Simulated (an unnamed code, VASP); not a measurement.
# SnO2 in two plane-wave programs

One calculation is typed for both programs; each brings its own data sets. How far apart do they land? The cell is taken from a series of runs on this material, whose earlier steps may have relaxed, scaled, displaced or heated it; both programs get it as it stands.

Method: plane waves, with VASP 6.6.1 beside it; LDA, in the unnamed code.

## 1. The structure

Symmetry: P4_2/mnm, No. 136, tetragonal system. The conventional cell has a = 4.724 Å, b = 4.724 Å, c = 3.195 Å, α = 90.00°, β = 90.00°, γ = 90.00°. Nearest to Sn lie 6 O at 2.05 to 2.06 Å. Nearest to O lie 3 Sn at 2.05 to 2.06 Å. Farther neighbours and most contacts between anions are not listed.

Structure file:

```
Sn O
1.0
     4.72400    0.00000    0.00000
     0.00000    4.72400    0.00000
     0.00000    0.00000    3.19531
Sn O
2 4
Direct
  0.50000 0.50000 0.50000
  0.00000 0.00000 0.00000
  0.30621 0.30621 0.00000
  0.80621 0.19379 0.50000
  0.19379 0.80621 0.50000
  0.69379 0.69379 0.00000
```

## 2. VASP: zone-centre phonons, LDA

Second derivatives magnify differences that forces hide, and they need a tight electronic threshold.

Lines of VASP's logs that name or quote its potential files are left out.

INCAR reads:

```
SYSTEM = SnO2
PREC = Accurate
ENCUT = 600
EDIFF = 1E-08
NELM = 120
ISMEAR = 0
SIGMA = 0.01
LREAL = .FALSE.
ALGO = Normal
GGA = PW92
NBANDS = 32
LORBIT = 11
LWAVE = .FALSE.
LCHARG = .FALSE.
ISIF = 2
IBRION = 8
LEPSILON = .TRUE.
LASPH = .TRUE.
GGA_COMPAT = .FALSE.
EFERMI = MIDGAP
KPAR = 2
```

POSCAR reads:

```
SnO2
1.0
    4.7239990093      0.0000000000      0.0000000000
    0.0000000000      4.7239990093      0.0000000000
    0.0000000000      0.0000000000      3.1953138734
Sn O
2 4
Direct
    0.5000000000      0.5000000000      0.5000000000
    0.0000000000      0.0000000000      1.0000000000
    0.3062109750      0.3062109750      1.0000000000
    0.8062109750      0.1937890250      0.5000000000
    0.1937890250      0.8062109750      0.5000000000
    0.6937890250      0.6937890250      1.0000000000
```

KPOINTS reads:

```
Automatic mesh
0
Gamma
4 4 8
0 0 0
```

Potentials, in the order of the species: Sn_d and O (LDA family, release 64).

Started as:

```bash
$ mpirun -np 2 vasp_std
```

Output:

```text
[banner, memory and clock lines left out]
running    2 mpi-ranks, on    1 nodes
 distrk:  each k-point on    1 cores,    2 groups
 distr:  one band on    1 cores,    1 groups

 POSCAR found type information on POSCAR SnO
 POSCAR found :  2 types and       6 ions
|                                                                             |
|               ----> ADVICE to this user running VASP <----                  |
|                                                                             |
|     You enforced a specific xc type in the INCAR file but a different       |
|     [... a line on the potential file left out ...]
|     I HOPE YOU KNOW WHAT YOU ARE DOING!                                     |
|                                                                             |

 LDA part: xc-table for (Slater(with rela. corr.)+PW92), standard interpolation
 POSCAR, INCAR and KPOINTS ok, starting setup
 FFT: planning ... GRIDC
 FFT: planning ... GRID_SOFT
 FFT: planning ... GRID
 WAVECAR not read
 entering main loop
       N       E                     dE             d eps       ncg     rms          rms(c)
DAV:   1     0.672972036534E+03    0.67297E+03   -0.28443E+04  2112   0.281E+03
DAV:   2     0.592811358540E+02   -0.61369E+03   -0.58813E+03  2128   0.716E+02
DAV:   3    -0.430698885900E+02   -0.10235E+03   -0.10072E+03  2208   0.234E+02
DAV:   4    -0.483628836764E+02   -0.52930E+01   -0.52670E+01  2320   0.580E+01
DAV:   5    -0.485223190493E+02   -0.15944E+00   -0.15937E+00  2392   0.104E+01    0.158E+01
DAV:   6    -0.423900648556E+02    0.61323E+01   -0.22225E+01  3120   0.702E+01    0.616E+00
DAV:   7    -0.424172124430E+02   -0.27148E-01   -0.20174E+00  2160   0.838E+00    0.325E+00
DAV:   8    -0.423399099107E+02    0.77303E-01   -0.28160E-01  3024   0.509E+00    0.730E-01
DAV:   9    -0.423239920066E+02    0.15918E-01   -0.62986E-02  3064   0.370E+00    0.132E-01
DAV:  10    -0.423241423677E+02   -0.15036E-03   -0.43696E-03  2728   0.567E-01    0.454E-02
DAV:  11    -0.423241476737E+02   -0.53059E-05   -0.20685E-04  3048   0.196E-01    0.220E-02
DAV:  12    -0.423241518407E+02   -0.41670E-05   -0.23929E-05  2464   0.423E-02    0.156E-02
DAV:  13    -0.423241475215E+02    0.43191E-05   -0.15594E-05  3120   0.487E-02    0.175E-03
DAV:  14    -0.423241476272E+02   -0.10566E-06   -0.14518E-06  2296   0.928E-03    0.843E-04
DAV:  15    -0.423241476306E+02   -0.34288E-08   -0.77039E-08  2768   0.224E-03
   1 F= -.42324148E+02 E0= -.42324148E+02  d E =0.000000E+00
 Linear response reoptimize wavefunctions to high precision
DAV:   1    -0.423241476282E+02    0.23883E-08   -0.13852E-08  2080   0.150E-03
DAV:   2    -0.423241476283E+02   -0.85493E-10   -0.12987E-09  1448   0.247E-04
DAV:   3    -0.423241476283E+02    0.43656E-10   -0.21737E-10  1408   0.125E-04
 Linear response G [H, r] |phi>, progress :
  Direction:   1
       N       E                     dE             d eps       ncg     rms
RMM:   1    -0.131577650339E+03   -0.13158E+03    0.14642E+03  2391   0.339E+02
RMM:   2    -0.160901782066E+03   -0.29324E+02   -0.78405E+01  3457   0.691E+01
RMM:   3    -0.164439520631E+03   -0.35377E+01   -0.21571E+00  3606   0.165E+01
RMM:   4    -0.164941441350E+03   -0.50192E+00    0.17159E-01  3784   0.430E+00
RMM:   5    -0.165026843320E+03   -0.85402E-01   -0.68720E-02  3768   0.146E+00
RMM:   6    -0.165029888547E+03   -0.30452E-02   -0.11500E-02  3854   0.548E-01
RMM:   7    -0.165030883173E+03   -0.99463E-03   -0.36879E-03  3832   0.207E-01
RMM:   8    -0.165030935929E+03   -0.52756E-04   -0.82743E-04  3919   0.805E-02
RMM:   9    -0.165030928880E+03    0.70486E-05   -0.28646E-04  3895   0.340E-02
RMM:  10    -0.165030933806E+03   -0.49260E-05    0.40785E-05  3924   0.168E-02
RMM:  11    -0.165030952855E+03   -0.19049E-04   -0.18226E-04  3803   0.114E-02
RMM:  12    -0.165030959636E+03   -0.67806E-05   -0.15236E-04  3692   0.934E-03
RMM:  13    -0.165030960190E+03   -0.55388E-06   -0.21928E-04  3407   0.843E-03
RMM:  14    -0.165030968214E+03   -0.80239E-05   -0.45728E-04  3216   0.815E-03
RMM:  15    -0.165030960847E+03    0.73662E-05   -0.44508E-04  3047   0.804E-03
RMM:  16    -0.165030970356E+03   -0.95088E-05   -0.56701E-04  2955   0.798E-03
 Linear response G [H, r] |phi>, progress :
  Direction:   2
       N       E                     dE             d eps       ncg     rms
 LRF_COMMUTATOR internal error: the vector H(1)-e(1) S(1) |phi(0)> is not orthog
 onal to |phi(0)> (1.276132125964946E-004,1.197653087814388E-014)
 LRF_COMMUTATOR internal error: the vector H(1)-e(1) S(1) |phi(0)> is not orthog
 onal to |phi(0)> (-1.276132123698703E-004,-2.201364091014568E-014)
RMM:   1    -0.129771970212E+03   -0.12977E+03    0.15308E+03  2384   0.344E+02
 LRF_COMMUTATOR internal error: the vector H(1)-e(1) S(1) |phi(0)> is not orthog
 onal to |phi(0)> (-1.287289356147192E-004,-2.910172103298692E-014)
[...]
dielectric tensor                  component  1 :     4.458    -0.092    -0.196
 Linear response to external field, progress :
  Direction:   2
       N       E                     dE             d eps       ncg     rms          rms(c)
RMM:   1    -0.218444595554E+00   -0.21844E+00    0.22088E+00  3290   0.981E+00
RMM:   2    -0.703712833644E+00   -0.48527E+00   -0.26641E-01  5351   0.222E+00    0.136E+00
[...]
RMM:   4    -0.219439950543E+00    0.10034E-02   -0.44041E-04  6092   0.137E-01    0.212E-02
RMM:   5    -0.219354971101E+00    0.84979E-04   -0.15700E-04  6387   0.381E-02    0.136E-02
RMM:   6    -0.219373653843E+00   -0.18683E-04   -0.50521E-05  6258   0.115E-02    0.407E-03
RMM:   7    -0.219383950136E+00   -0.10296E-04   -0.10125E-05  6389   0.369E-03    0.117E-03
RMM:   8    -0.219386022041E+00   -0.20719E-05   -0.99577E-07  6452   0.130E-03    0.583E-04
RMM:   9    -0.219389335018E+00   -0.33130E-05   -0.21523E-06  6389   0.690E-04    0.844E-05
RMM:  10    -0.219389691402E+00   -0.35638E-06   -0.49879E-06  6558   0.353E-04    0.314E-05
RMM:  11    -0.219389676375E+00    0.15027E-07   -0.72079E-07  6823   0.244E-04    0.753E-06
RMM:  12    -0.219389641139E+00    0.35236E-07   -0.10240E-07  6757   0.206E-04    0.300E-06
RMM:  13    -0.219389650747E+00   -0.96079E-08   -0.30666E-08  6943   0.193E-04    0.100E-06
 first order change of Fermi-energy   0.14075E-04
 force on displaced ion       1 direction 1 : -24.554  -0.147   0.000
 Born effective charge ion    1 direction 1 :   4.065  -0.424   0.000
 Linear response progress:
  Degree of freedom:   2/  4
       N       E                     dE             d eps       ncg     rms          rms(c)
RMM:   1    -0.203764950397E+00   -0.20376E+00    0.21282E+00  3009   0.147E+01
RMM:   2    -0.210652177230E+00   -0.68872E-02   -0.19714E-02  3881   0.101E+00    0.100E-01
RMM:   3    -0.210488684557E+00    0.16349E-03   -0.13027E-03  4176   0.233E-01    0.555E-02
RMM:   4    -0.210129935924E+00    0.35875E-03   -0.24449E-04  4293   0.709E-02    0.236E-02
RMM:   5    -0.210060177615E+00    0.69758E-04   -0.89045E-05  4449   0.240E-02    0.904E-03
RMM:   6    -0.210069921704E+00   -0.97441E-05   -0.32283E-05  4406   0.802E-03    0.103E-03
RMM:   7    -0.210074289905E+00   -0.43682E-05   -0.17648E-05  4514   0.271E-03    0.221E-04
RMM:   8    -0.210073683877E+00    0.60603E-06    0.32400E-06  4478   0.111E-03    0.117E-04
RMM:   9    -0.210074205308E+00   -0.52143E-06   -0.36250E-06  4592   0.555E-04    0.458E-05
RMM:  10    -0.210074036589E+00    0.16872E-06   -0.35815E-06  4744   0.339E-04    0.329E-05
RMM:  11    -0.210074049744E+00   -0.13156E-07   -0.16552E-06  4690   0.249E-04    0.711E-06
RMM:  12    -0.210073936860E+00    0.11288E-06   -0.95241E-07  4894   0.204E-04    0.384E-06
RMM:  13    -0.210073959523E+00   -0.22663E-07   -0.11257E-06  4821   0.180E-04    0.661E-07
RMM:  14    -0.210073951257E+00    0.82664E-08   -0.87460E-07  4587   0.165E-04    0.185E-06
RMM:  15    -0.210073938097E+00    0.13160E-07   -0.69435E-07  4584   0.157E-04    0.100E-06
RMM:  16    -0.210073925644E+00    0.12452E-07   -0.54476E-07  4517   0.151E-04    0.668E-07
RMM:  17    -0.210073916953E+00    0.86906E-08   -0.45067E-07  4635   0.148E-04    0.133E-07
RMM:  18    -0.210073912042E+00    0.49117E-08   -0.38934E-07  4099   0.145E-04    0.937E-08
 first order change of Fermi-energy  -0.97837E-04
 force on displaced ion       1 direction 3 :  -0.000   0.000 -20.323
 Born effective charge ion    1 direction 3 :   0.000   0.000   4.462
 Linear response progress:
  Degree of freedom:   3/  4
       N       E                     dE             d eps       ncg     rms          rms(c)
RMM:   1    -0.377995682263E+00   -0.37800E+00    0.23357E-01  6531   0.336E+00
RMM:   2    -0.365586666410E+00    0.12409E-01   -0.10815E-02  5149   0.997E-01    0.172E-01
RMM:   3    -0.367366604940E+00   -0.17799E-02   -0.22617E-03  5785   0.302E-01    0.883E-02
RMM:   4    -0.368678486514E+00   -0.13119E-02   -0.70183E-04  5867   0.145E-01    0.245E-02
RMM:   5    -0.368834621048E+00   -0.15613E-03    0.14957E-05  6013   0.347E-02    0.126E-02
RMM:   6    -0.368860990359E+00   -0.26369E-04   -0.10999E-05  5666   0.136E-02    0.242E-03
RMM:   7    -0.368859789215E+00    0.12011E-05   -0.46225E-06  6057   0.440E-03    0.926E-04
RMM:   8    -0.368856312122E+00    0.34771E-05   -0.35407E-07  5733   0.178E-03    0.367E-04
RMM:   9    -0.368855173517E+00    0.11386E-05   -0.26455E-07  6177   0.797E-04    0.147E-04
RMM:  10    -0.368855445744E+00   -0.27223E-06   -0.18959E-08  6026   0.400E-04    0.404E-05
RMM:  11    -0.368855361923E+00    0.83821E-07    0.50467E-08  6532   0.236E-04    0.111E-05
RMM:  12    -0.368855337951E+00    0.23972E-07    0.13079E-07  6471   0.186E-04    0.359E-06
RMM:  13    -0.368855356874E+00   -0.18923E-07    0.23412E-07  6642   0.168E-04    0.107E-06
RMM:  14    -0.368855358809E+00   -0.19352E-08    0.17741E-07  6408   0.161E-04    0.508E-07
RMM:  15    -0.368855359195E+00   -0.38593E-09    0.19476E-07  5711   0.159E-04    0.148E-07
RMM:  16    -0.368855359602E+00   -0.40761E-09    0.19987E-07  5003   0.158E-04    0.800E-08
 first order change of Fermi-energy   0.17306E+00
 force on displaced ion       3 direction 1 : -13.718 -10.050   0.000
 Born effective charge ion    3 direction 1 :  -2.040  -0.697   0.000
 Linear response progress:
  Degree of freedom:   4/  4
       N       E                     dE             d eps       ncg     rms          rms(c)
RMM:   1    -0.365811928297E+00   -0.36581E+00    0.25547E-01  5620   0.338E+00
RMM:   2    -0.352167485099E+00    0.13644E-01   -0.77921E-03  4524   0.914E-01    0.167E-01
RMM:   3    -0.354079634639E+00   -0.19121E-02   -0.16476E-03  5146   0.255E-01    0.861E-02
RMM:   4    -0.355644999104E+00   -0.15654E-02   -0.63390E-04  5089   0.134E-01    0.181E-02
RMM:   5    -0.355625922972E+00    0.19076E-04   -0.13820E-05  5354   0.257E-02    0.734E-03
RMM:   6    -0.355574793362E+00    0.51130E-04   -0.90988E-07  5259   0.791E-03    0.123E-03
RMM:   7    -0.355589439193E+00   -0.14646E-04   -0.57737E-07  5398   0.230E-03    0.563E-04
RMM:   8    -0.355586313790E+00    0.31254E-05    0.15232E-07  5498   0.804E-04    0.180E-04
RMM:   9    -0.355584557197E+00    0.17566E-05   -0.13780E-07  5528   0.393E-04    0.523E-05
RMM:  10    -0.355584868278E+00   -0.31108E-06    0.17820E-07  5559   0.234E-04    0.123E-05
RMM:  11    -0.355584768599E+00    0.99680E-07   -0.49892E-08  5779   0.187E-04    0.225E-06
RMM:  12    -0.355584800883E+00   -0.32284E-07    0.79707E-08  5843   0.172E-04    0.102E-06
RMM:  13    -0.355584791376E+00    0.95075E-08    0.12017E-08  5475   0.166E-04    0.281E-07
 first order change of Fermi-energy   0.22406E-03
 force on displaced ion       3 direction 3 :  -0.005  -0.005 -13.319
 Born effective charge ion    3 direction 3 :  -0.000  -0.000  -2.234
 Born effective charges drift removed
 Linear response finished
```

(Continued in part 2 of 3.)

[Lines on the potential files, build, host, timing and source positions are cut from VASP's logs without a mark.]

[Logs are printed without paths, hosts, clocks, repeated set-up lines and the standing remarks that a program may print on its own settings, such as how far it seeks lower states.]

[Hosts, paths, dates, database ids (printed as entryN), source tags and the programs' standing remarks are cut or masked in the printed files.]

[VASP runs that did not converge can be left out without a line of their own.]
